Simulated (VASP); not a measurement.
# Sn2PbSe3 (P-3m1) in VASP: a series of runs, part 2 of 2

VASP 6.6.1.

## Step 5: Single point, PBEsol

This run uses another cell than the first one, of 29.17 Å³/atom.

INCAR

```
SYSTEM = Sn2PbSe3
  ALGO = Normal
  EDIFF = 1E-7
  ENCUT = 520
  GGA = PS
  ISIF = 2
  ISMEAR = 0
  LASPH = .TRUE.
  LCHARG = .FALSE.
  LREAL = .FALSE.
  LWAVE = .FALSE.
  NBANDS = 39
  NELM = 100
  PREC = Accurate
  SIGMA = 0.01
```

KPOINTS

```
k-points
0
G
  6 6 2
  0 0 0
```

POSCAR

```
Sn2PbSe3
1.0
    4.3529532600      0.0000000000      0.0000000000
   -2.1764771366      3.7697685755      0.0000000000
    0.0000000000      0.0000000000     10.6659444394
Sn Pb Se
2 1 3
Direct
    0.3333333333      0.6666666667      0.6638080000
    0.6666666667      0.3333333333      0.3361920000
    0.0000000000      0.0000000000      0.0000000000
    0.3333333333      0.6666666667      0.1732380000
    0.6666666667      0.3333333333      0.8267620000
    0.0000000000      0.0000000000      0.5000000000
```

Potentials or basis: VASP PAW PBE potentials, release 64 (Sn_d, Pb_d, Se).

Launch:

```
cat potpaw_PBE.64/Sn_d/POTCAR potpaw_PBE.64/Pb_d/POTCAR potpaw_PBE.64/Se/POTCAR > POTCAR
mpirun -np 1 vasp_std > vasp.out
```

OUTCAR:

```text
SYSTEM = Sn2PbSe3
   EDIFF = 1E-7
   ENCUT = 520
   GGA = PS
   ISIF = 2
   ISMEAR = 0
   LASPH = .TRUE.
   LREAL = .FALSE.
   NELM = 100
   PREC = Accurate

 ion  position               nearest neighbor table
   1  0.333  0.667  0.664-   5 3.06   5 3.06   5 3.06   6 3.06   6 3.06   6 3.06
   2  0.667  0.333  0.336-   4 3.06   4 3.06   4 3.06   6 3.06   6 3.06   6 3.06
   3  0.000  0.000  0.000-   5 3.12   4 3.12   5 3.12   4 3.12   5 3.12   4 3.12
   4  0.333  0.667  0.173-   2 3.06   2 3.06   2 3.06   3 3.12   3 3.12   3 3.12
   5  0.667  0.333  0.827-   1 3.06   1 3.06   1 3.06   3 3.12   3 3.12   3 3.12
   6  0.000  0.000  0.500-   2 3.06   1 3.06   2 3.06   1 3.06   2 3.06   1 3.06

  LATTYP: Found a hexagonal cell.
 ALAT       =     4.3529532600
 C/A-ratio  =     2.4502777315

  Lattice vectors:

 A1 = (   4.3529532600,   0.0000000000,   0.0000000000)
 A2 = (  -2.1764771366,   3.7697685755,   0.0000000000)
 A3 = (   0.0000000000,   0.0000000000,  10.6659444394)

Analysis of symmetry for initial positions (statically):
=====================================================================
 Subroutine PRICEL returns:
 Original cell was already a primitive cell.

[... 170 lines left out ...]
 fundamental gap:      0.1622532729
 Fermi energy:         4.8693517131

 k-point     1 :       0.0000    0.0000    0.0000
  band No.  band energies     occupation
      1     -16.7153      2.00000
      2     -16.7153      2.00000
      3     -16.7137      2.00000
      4     -16.7128      2.00000
      5     -16.7120      2.00000
      6     -16.7120      2.00000
[... 577 lines left out ...]
     38       9.0531      0.00000
     39       9.1738      0.00000

------------------------ aborting loop because EDIFF is reached ----------------------------------------

  FORCE on cell =-STRESS in cart. coord.  units (eV):
  Direction    XX          YY          ZZ          XY          YZ          ZX
  --------------------------------------------------------------------------------------
  -------------------------------------------------------------------------------------
  Total       -4.2235001     -4.2235012     -4.1420398      0.0000006      0.0000000      0.0000000
  in kB      -38.6620683    -38.6620780    -37.9163780      0.0000052      0.0000000      0.0000000
  external PRESSURE =     -38.4135081 kB  Pullay stress =       0.0000000 kB

 VOLUME and BASIS-vectors are now :
 -----------------------------------------------------------------------------
  energy-cutoff  :      520.00
  volume of cell :      175.02
      direct lattice vectors                 reciprocal lattice vectors
     4.352953260  0.000000000  0.000000000     0.229729092  0.132634167  0.000000000
    -2.176477137  3.769768576  0.000000000     0.000000000  0.265268273  0.000000000
     0.000000000  0.000000000 10.665944439     0.000000000  0.000000000  0.093756348

 POSITION                                       TOTAL-FORCE (eV/Angst)
 -----------------------------------------------------------------------------------
     -0.00000      2.51318      7.08014         0.000000      0.000000     -0.008996
      2.17648      1.25659      3.58581        -0.000000     -0.000000      0.008996
      0.00000      0.00000      0.00000         0.000000     -0.000000     -0.000000
     -0.00000      2.51318      1.84775        -0.000000      0.000000      0.010110
      2.17648      1.25659      8.81820         0.000000     -0.000000     -0.010110
      0.00000      0.00000      5.33297         0.000000     -0.000000     -0.000000
 -----------------------------------------------------------------------------------
    total drift:                               -0.000000      0.000000     -0.000000

  FREE ENERGIE OF THE ION-ELECTRON SYSTEM (eV)
  ---------------------------------------------------
  free  energy   TOTEN  =       -26.7125542128 eV

  energy  without entropy=      -26.7125542128  energy(sigma->0) =      -26.71255421
```

OSZICAR:

```text
N       E                     dE             d eps       ncg     rms          rms(c)
DAV:   1     0.637863970074E+03    0.63786E+03   -0.27363E+04  1135   0.182E+03
DAV:   2     0.736838078447E+02   -0.56418E+03   -0.54604E+03  1106   0.527E+02
DAV:   3    -0.213931886312E+02   -0.95077E+02   -0.91747E+02  1364   0.194E+02
DAV:   4    -0.271949897196E+02   -0.58018E+01   -0.57454E+01  1304   0.495E+01
DAV:   5    -0.273986289613E+02   -0.20364E+00   -0.20337E+00  1509   0.104E+01    0.466E+00
DAV:   6    -0.267171381952E+02    0.68149E+00   -0.14395E+00  1491   0.658E+00    0.285E+00
DAV:   7    -0.267133829787E+02    0.37552E-02   -0.31333E-01  1366   0.212E+00    0.139E+00
DAV:   8    -0.267126221902E+02    0.76079E-03   -0.23429E-02  1332   0.111E+00    0.211E-01
DAV:   9    -0.267124104196E+02    0.21177E-03   -0.25410E-03  1357   0.335E-01    0.772E-02
DAV:  10    -0.267125392053E+02   -0.12879E-03   -0.52309E-04  1424   0.940E-02    0.361E-02
DAV:  11    -0.267125536777E+02   -0.14472E-04   -0.68090E-05  1433   0.600E-02    0.590E-03
DAV:  12    -0.267125542925E+02   -0.61471E-06   -0.61831E-06  1241   0.119E-02    0.293E-03
DAV:  13    -0.267125542128E+02    0.79645E-07   -0.47969E-07  1134   0.536E-03
   1 F= -.26712554E+02 E0= -.26712554E+02  d E =-.407037E-17
```

It took 2.4 min on 1 thread of AMD EPYC 7R13, shared host; peak memory 0.29 GiB.

Results:

- Free energy: -26.7126 eV
- Pressure: -3.8 GPa
- Largest force: 0.010 eV/Å
- Band gap on the k mesh: 0.16 eV

Forces in eV/Å, atoms in the order of the input:
```
Sn   0.000  0.000 -0.009
Sn   0.000  0.000  0.009
Pb   0.000  0.000  0.000
Se   0.000  0.000  0.010
Se   0.000  0.000 -0.010
Se   0.000  0.000  0.000
```

Caveat: the cell stands under tension; the PAW data sets were made with another functional, which shifts forces and pressure a little; spin-orbit coupling is left out, which moves the levels of the heavy elements.

## Step 6: Single point, PBEsol

This run uses another cell than the first one, of 30.01 Å³/atom.

Edit INCAR of step 5 so:

```diff
@@ -2,3 +2,3 @@
   ALGO = Normal
-  EDIFF = 1E-7
+  EDIFF = 1E-6
   ENCUT = 520
@@ -12,3 +12,3 @@
   NBANDS = 39
-  NELM = 100
+  NELM = 60
   PREC = Accurate
```

KPOINTS is that of step 5.

Edit POSCAR of step 5 so:

```diff
@@ -2,5 +2,5 @@
 1.0
-    4.3529532600      0.0000000000      0.0000000000
-   -2.1764771366      3.7697685755      0.0000000000
-    0.0000000000      0.0000000000     10.6659444394
+    4.3944124529      0.0000000000      0.0000000000
+   -2.1972067379      3.8056732943      0.0000000000
+    0.0000000000      0.0000000000     10.7675309766
 Sn Pb Se
```

Potentials or basis: VASP PAW PBE potentials, release 64 (Sn_d, Pb_d, Se).

Launch:

```
cat potpaw_PBE.64/Sn_d/POTCAR potpaw_PBE.64/Pb_d/POTCAR potpaw_PBE.64/Se/POTCAR > POTCAR
mpirun -np 1 vasp_std > vasp.out
```

Wall time 2.4 min (1 thread of AMD EPYC 7R13, shared host); peak memory 0.33 GiB.

It converged, with:

* Free energy: -26.5765 eV
* Pressure: -4.8 GPa
* Largest force: 0.007 eV/Å
* Band gap on the k mesh: 0.06 eV

Forces in eV/Å, atoms in the order of the input:
```
Sn   0.000  0.000 -0.007
Sn   0.000  0.000  0.007
Pb   0.000  0.000  0.000
Se   0.000  0.000  0.003
Se   0.000  0.000 -0.003
Se   0.000  0.000  0.000
```

Levels at points of the mesh, in eV from the valence-band top:
```csv
k point,band 28,band 29,band 30,band 31,band 32,band 33
"(0.00, 0.00, 0.00)",-1.71,-0.80,-0.68,0.97,1.32,1.76
"(0.50, 0.00, 0.00)",-2.21,-1.53,-1.22,1.46,1.49,2.29
"(0.00, 0.00, 0.50)",-1.49,-1.47,0.00,0.06,1.33,1.33
"(0.50, 0.00, 0.50)",-1.65,-1.65,0.00,0.09,1.33,1.34
```

Caveat: the cell stands under tension; the PAW data sets were made with another functional, which shifts forces and pressure a little; spin-orbit coupling is left out, which moves the levels of the heavy elements. A k mesh can miss the band edges.

## Step 7: Overview

```tsv
cell	gap on the mesh (eV)	pressure (GPa)	largest force (eV/Å)
a = 4.224, b = 4.224, c = 10.349 Å, angles 90.0, 90.0, 120.0°, 6 atoms	0.52	0.5	0.04
a = 4.268, b = 4.268, c = 10.457 Å, angles 90.0, 90.0, 120.0°, 6 atoms	0.39	-1.2	0.03
a = 4.311, b = 4.311, c = 10.562 Å, angles 90.0, 90.0, 120.0°, 6 atoms	0.27	-2.6	0.02
a = 4.353, b = 4.353, c = 10.666 Å, angles 90.0, 90.0, 120.0°, 6 atoms	0.16	-3.8	0.01
a = 4.394, b = 4.394, c = 10.768 Å, angles 90.0, 90.0, 120.0°, 6 atoms	0.06	-4.8	0.01
```

Alike in all rows: task single point; level PBEsol; potentials or basis VASP PAW PBE potentials, release 64 (Sn_d, Pb_d, Se); no spin polarisation; k mesh 6 × 6 × 2; cutoff (eV) 520; smearing gaussian 0.01 eV.

Caveats: the PAW data sets were made with another functional, which shifts forces and pressure a little; spin-orbit coupling is left out, which moves the levels of the heavy elements; the cell stands under tension (at least some runs).

Total energies depend on the potentials used, so only differences within one code and one set of settings carry meaning.
